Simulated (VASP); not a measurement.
# InPt3 (Pm-3m) in VASP: further runs

Runs on InPt3. Level: PBE. Tasks: single point, relaxation of cell and atoms.

All numbers are computed with VASP 6.6.1; they aren't measurements. Logs are shortened: lines on timing, memory, paths and dates and some standing lists are left out, and cuts for length are marked.

## Step 1: The structure

It takes space group Pm-3m (No. 221, cubic). Conventional cell: a = 4.049 Å, b = 4.049 Å, c = 4.049 Å, α = 90.00°, β = 90.00°, γ = 90.00°. In (site symmetry m-3m) has 12 Pt at 2.86 Å as nearest neighbours. Pt (site symmetry 4/mmm) has 4 In at 2.86 Å and 8 Pt at 2.86 Å as nearest neighbours.

## Step 2: Single point, PBE

INCAR reads:

```
SYSTEM = InPt3
PREC = Accurate
ENCUT = 520
EDIFF = 1E-7
ISMEAR = 0
SIGMA = 0.1
LREAL = .False.
LASPH = .True.
NELM = 100
ALGO = Normal
ISIF = 2
LWAVE = .False.
LCHARG = .True.
GGA = PE
LELF = .True.
LVHAR = .True.
NBANDS = 30
```

KPOINTS reads:

```
regular mesh
0
Gamma
  10 10 10
  0 0 0
```

POSCAR reads:

```
InPt3
1.0
    4.0490226490      0.0000000000      0.0000000000
    0.0000000000      4.0490226490      0.0000000000
    0.0000000000      0.0000000000      4.0490226490
In Pt
1 3
Direct
    0.0000000000      0.0000000000      0.0000000000
    0.5000000000      0.5000000000      0.0000000000
    0.0000000000      0.5000000000      0.5000000000
    0.5000000000      0.0000000000      0.5000000000
```

Potentials or basis: VASP PAW PBE potentials, release 64 (In_d, Pt).

Command:

```bash
$ cat potpaw_PBE.64/In_d/POTCAR potpaw_PBE.64/Pt/POTCAR > POTCAR
$ mpirun -np 1 vasp_std > vasp.out
```

OUTCAR:

```text
SYSTEM = InPt3
   PREC = Accurate
   ENCUT = 520
   EDIFF = 1E-7
   ISMEAR = 0
   LREAL = .False.
   LASPH = .True.
   NELM = 100
   ISIF = 2
   GGA = PE

 ion  position               nearest neighbor table
   1  0.000  0.000  0.000-   2 2.86   3 2.86   4 2.86   3 2.86   4 2.86   2 2.86   3 2.86   3 2.86
                             2 2.86   4 2.86   4 2.86   2 2.86
   2  0.500  0.500  0.000-   1 2.86   3 2.86   4 2.86   3 2.86   4 2.86   1 2.86   4 2.86   4 2.86
                             1 2.86   3 2.86   3 2.86   1 2.86
   3  0.000  0.500  0.500-   1 2.86   2 2.86   4 2.86   1 2.86   2 2.86   1 2.86   4 2.86   1 2.86
                             2 2.86   4 2.86   2 2.86   4 2.86
   4  0.500  0.000  0.500-   1 2.86   2 2.86   3 2.86   1 2.86   2 2.86   2 2.86   3 2.86   2 2.86
                             1 2.86   3 2.86   1 2.86   3 2.86

  LATTYP: Found a simple cubic cell.
 ALAT       =     4.0490226490

  Lattice vectors:

 A1 = (   4.0490226490,   0.0000000000,   0.0000000000)
 A2 = (   0.0000000000,   4.0490226490,   0.0000000000)
 A3 = (   0.0000000000,   0.0000000000,   4.0490226490)

Analysis of symmetry for initial positions (statically):
=====================================================================
 Subroutine PRICEL returns:
 Original cell was already a primitive cell.

 Routine SETGRP: Setting up the symmetry group for a
 simple cubic supercell.

 Subroutine GETGRP returns: Found 48 space group operations
 (whereof 48 operations were pure point group operations)
 out of a pool of 48 trial point group operations.

The static configuration has the point symmetry O_h .

Analysis of symmetry for dynamics (positions and initial velocities):
=====================================================================
 Subroutine PRICEL returns:
 Original cell was already a primitive cell.

 Routine SETGRP: Setting up the symmetry group for a
 simple cubic supercell.

 Subroutine GETGRP returns: Found 48 space group operations
 (whereof 48 operations were pure point group operations)
 out of a pool of 48 trial point group operations.

The dynamic configuration has the point symmetry O_h .

 Subroutine INISYM returns: Found 48 space group operations
 (whereof 48 operations are pure point group operations),
 and found     1 'primitive' translations

----------------------------------------------------------------------------------------

                                     Primitive cell

  volume of cell :      66.3820

  direct lattice vectors                    reciprocal lattice vectors
     4.049022649  0.000000000  0.000000000     0.246973180  0.000000000  0.000000000
     0.000000000  4.049022649  0.000000000     0.000000000  0.246973180  0.000000000
     0.000000000  0.000000000  4.049022649     0.000000000  0.000000000  0.246973180

  length of vectors
     4.049022649  4.049022649  4.049022649     0.246973180  0.246973180  0.246973180

  position of ions in fractional coordinates (direct lattice)
     0.000000000  0.000000000  0.000000000
     0.500000000  0.500000000  0.000000000
     0.000000000  0.500000000  0.500000000
     0.500000000  0.000000000  0.500000000

  ion indices of the primitive-cell ions
   primitive index   ion index
                 1           1
                 2           2
                 3           3
                 4           4

----------------------------------------------------------------------------------------

 KPOINTS: regular mesh

Automatic generation of k-mesh.
 Grid dimensions read from file:
 generate k-points for:   10   10   10

 Generating k-lattice:

  Cartesian coordinates                     Fractional coordinates (reciprocal lattice)
     0.024697318  0.000000000  0.000000000     0.100000000  0.000000000  0.000000000
     0.000000000  0.024697318  0.000000000     0.000000000  0.100000000  0.000000000
     0.000000000  0.000000000  0.024697318     0.000000000  0.000000000  0.100000000

  Length of vectors
     0.024697318  0.024697318  0.024697318

  Shift w.r.t. Gamma in fractional coordinates (k-lattice)
     0.000000000  0.000000000  0.000000000

 Subroutine IBZKPT returns following result:
 ===========================================

 Found     56 irreducible k-points:

 Following reciprocal coordinates:
            Coordinates               Weight
  0.000000  0.000000  0.000000      1.000000
  0.100000  0.000000  0.000000      6.000000
  0.200000  0.000000  0.000000      6.000000
  0.300000  0.000000  0.000000      6.000000
  0.400000  0.000000  0.000000      6.000000
  0.500000  0.000000  0.000000      3.000000
[... 16 lines left out ...]
  0.200000  0.100000  0.100000     24.000000
  0.300000  0.100000  0.100000     24.000000
 [... further k-points ...]
   k-points           NKPTS =     56   k-points in BZ     NKDIM =     56   number of bands    NBANDS=     30
   number of dos      NEDOS =    301   number of ions     NIONS =      4
   total plane-waves  NPLWV =  27000
   dimension x,y,z NGX =    30 NGY =   30 NGZ =   30
   dimension x,y,z NGXF=    60 NGYF=   60 NGZF=   60
   ions per type =               1   3
   NGX,Y,Z   is equivalent  to a cutoff of  12.32, 12.32, 12.32 a.u.
   NGXF,Y,Z  is equivalent  to a cutoff of  24.63, 24.63, 24.63 a.u.
 SYSTEM =  InPt3
   PREC   = accura    normal or accurate (medium, high low for compatibility)
   ISTART =      0    job   : 0-new  1-cont  2-samecut
   ICHARG =      2    charge: 1-file 2-atom 10-const
   ISPIN  =      1    spin polarized calculation?
   LNONCOLLINEAR =      F non collinear calculations
   LSORBIT =      F    spin-orbit coupling
   LASPH  =      T    aspherical Exc in radial PAW
   ENCUT  =  520.0 eV  38.22 Ry    6.18 a.u.   7.53  7.53  7.53*2*pi/ulx,y,z
   NELM   =    100;   NELMIN=  2; NELMDL= -5     # of ELM steps
   EDIFF  = 0.1E-06   stopping-criterion for ELM
   LREAL  =      F    real-space projection
   EDIFFG = 0.1E-05   stopping-criterion for IOM
   NSW    =      0    number of steps for IOM
   IBRION =     -1    ionic relax: 0-MD 1-quasi-New 2-CG
   NFREE  =      0    steps in history (QN), initial steepest desc. (CG)
   ISIF   =      2    stress and relaxation
   ISYM   =      2    0-nonsym 1-usesym 2-fastsym
   POTIM  = 0.5000    time-step for ionic-motion
   TEBEG  =    0.0;   TEEND  =   0.0 temperature during run
   PSTRESS=    0.0 pullay stress
   NELECT =      43.0000    total number of electrons
   NUPDOWN=      -1.0000    fix difference up-down
   EMIN   =  10.00;   EMAX   =-10.00  energy-range for DOS
   EFERMI =   0.00;   METHOD = LEGACY
   ISMEAR =     0;   SIGMA  =   0.10  broadening in eV -4-tet -1-fermi 0-gaus
   EFERMI_NEDOS =   21; number of points for ismear=-14 and -15
   IALGO  =     38    algorithm
   IMIX   =      4    mixing-type and parameters
     AMIX     =   0.40;   BMIX     =  1.00
     AMIX_MAG =   1.60;   BMIX_MAG =  1.00
  volume/ion in A,a.u.               =      16.60       111.99
  Fermi-wavevector in a.u.,A,eV,Ry     =   1.416492  2.676782 27.299402  2.006449
  Thomas-Fermi vector in A             =   2.537821
   LORBIT       =      0    0 simple, 1 ext, 2 COOP (PROOUT), +10 PAW based schemes
   GGA     = PE    functional components
   LHFCALC =     F    Hartree Fock is set to
   AEXX    =    0.0000 exact exchange contribution
   IVDW    =     0    specifies the selected vdW correction
   LEPSILON=     F    determine dielectric tensor
   LRPA    =     F    only Hartree local field effects (RPA)
 non-spin polarized calculation
 Gauss-broadening in eV      SIGMA  =   0.10
  energy-cutoff  :      520.00
  volume of cell :       66.38
 maximum number of plane-waves:      1808
   NGX = 15   NGY = 15   NGZ = 15

 number of electron      42.9999984 magnetization

 Free energy of the ion-electron system (eV)
  ---------------------------------------------------
  ext. energy  EPLUGINS =         0.00000000
  ---------------------------------------------------
  free energy    TOTEN  =       -22.27974190 eV

  energy without entropy =      -22.26485135  energy(sigma->0) =      -22.27229663

 E-fermi :  10.3827     XC(G=0): -12.8251

 val. band max:       10.3813184509   @ k =   0.3000   0.2000   0.1000
 cond. band min:      10.3875113913   @ k =   0.0000   0.0000   0.0000
 fundamental gap:      0.0061929404
 Fermi energy:        10.3826979543

 k-point     1 :       0.0000    0.0000    0.0000
  band No.  band energies     occupation
      1      -3.8800      2.00000
      2      -3.8800      2.00000
      3      -3.8283      2.00000
      4      -3.8283      2.00000
      5      -3.8283      2.00000
      6       0.2691      2.00000
[... 22 lines left out ...]
     29      19.4997      0.00000
     30      19.4997      0.00000

 k-point     2 :       0.1000    0.0000    0.0000
  band No.  band energies     occupation
      1      -3.8748      2.00000
      2      -3.8685      2.00000
      3      -3.8270      2.00000
      4      -3.8237      2.00000
      5      -3.8237      2.00000
      6       0.3846      2.00000
[... 22 lines left out ...]
     29      19.5523      0.00000
     30      19.7913      0.00000

 k-point     3 :       0.2000    0.0000    0.0000
  band No.  band energies     occupation
      1      -3.8611      2.00000
      2      -3.8384      2.00000
      3      -3.8237      2.00000
      4      -3.8115      2.00000
      5      -3.8115      2.00000
      6       0.7274      2.00000
[... 22 lines left out ...]
     29      19.3325      0.00000
     30      19.9297      0.00000

 k-point     4 :       0.3000    0.0000    0.0000
  band No.  band energies     occupation
      1      -3.8442      2.00000
      2      -3.8197      2.00000
      3      -3.8011      2.00000
      4      -3.7962      2.00000
      5      -3.7962      2.00000
      6       1.2839      2.00000
[... 616 lines left out ...]
     29      19.9108      0.00000
     30      19.9108      0.00000

 k-point    23 :       0.2000    0.1000    0.1000
  band No.  band energies     occupation
      1      -3.8483      2.00000
      2      -3.8324      2.00000
      3      -3.8136      2.00000
      4      -3.8072      2.00000
      5      -3.8068      2.00000
      6       0.9489      2.00000
[... 22 lines left out ...]
     29      19.1563      0.00000
     30      20.4815      0.00000

 k-point    24 :       0.3000    0.1000    0.1000
  band No.  band energies     occupation
      1      -3.8340      2.00000
      2      -3.8161      2.00000
      3      -3.8015      2.00000
      4      -3.7954      2.00000
      5      -3.7854      2.00000
      6       1.4924      2.00000
[... 22 lines left out ...]
     29      19.9808      0.00000
     30      20.7315      0.00000

 [... further k-points ...]

------------------------ aborting loop because EDIFF is reached ----------------------------------------

  FORCE on cell =-STRESS in cart. coord.  units (eV):
  Direction    XX          YY          ZZ          XY          YZ          ZX
  --------------------------------------------------------------------------------------
  -------------------------------------------------------------------------------------
  Total       -0.0778479     -0.0778479     -0.0778479     -0.0000000     -0.0000000     -0.0000000
  in kB       -1.8789139     -1.8789139     -1.8789139     -0.0000000     -0.0000000     -0.0000000
  external PRESSURE =      -1.8789139 kB  Pullay stress =       0.0000000 kB

 VOLUME and BASIS-vectors are now :
 -----------------------------------------------------------------------------
  energy-cutoff  :      520.00
  volume of cell :       66.38
      direct lattice vectors                 reciprocal lattice vectors
     4.049022649  0.000000000  0.000000000     0.246973180  0.000000000  0.000000000
     0.000000000  4.049022649  0.000000000     0.000000000  0.246973180  0.000000000
     0.000000000  0.000000000  4.049022649     0.000000000  0.000000000  0.246973180

 POSITION                                       TOTAL-FORCE (eV/Angst)
 -----------------------------------------------------------------------------------
      0.00000      0.00000      0.00000         0.000000      0.000000      0.000000
      2.02451      2.02451      0.00000         0.000000      0.000000      0.000000
      0.00000      2.02451      2.02451         0.000000      0.000000      0.000000
      2.02451      0.00000      2.02451         0.000000      0.000000      0.000000
 -----------------------------------------------------------------------------------
    total drift:                                0.000000      0.000000     -0.000000

  FREE ENERGIE OF THE ION-ELECTRON SYSTEM (eV)
  ---------------------------------------------------
  free  energy   TOTEN  =       -22.2797419036 eV

  energy  without entropy=      -22.2648513504  energy(sigma->0) =      -22.27229663
```

Wall time 61 s (1 thread of AMD EPYC 9R14 (Zen 4), shared host); peak memory 0.2 GiB.

What came out:

- Free energy: -22.2797 eV
- Pressure: -0.2 GPa
- Band gap on the k mesh: none (metal or under the smearing width)

Spin-orbit coupling is left out, which matters for the levels of Pt.

[end of part 1 of 2]
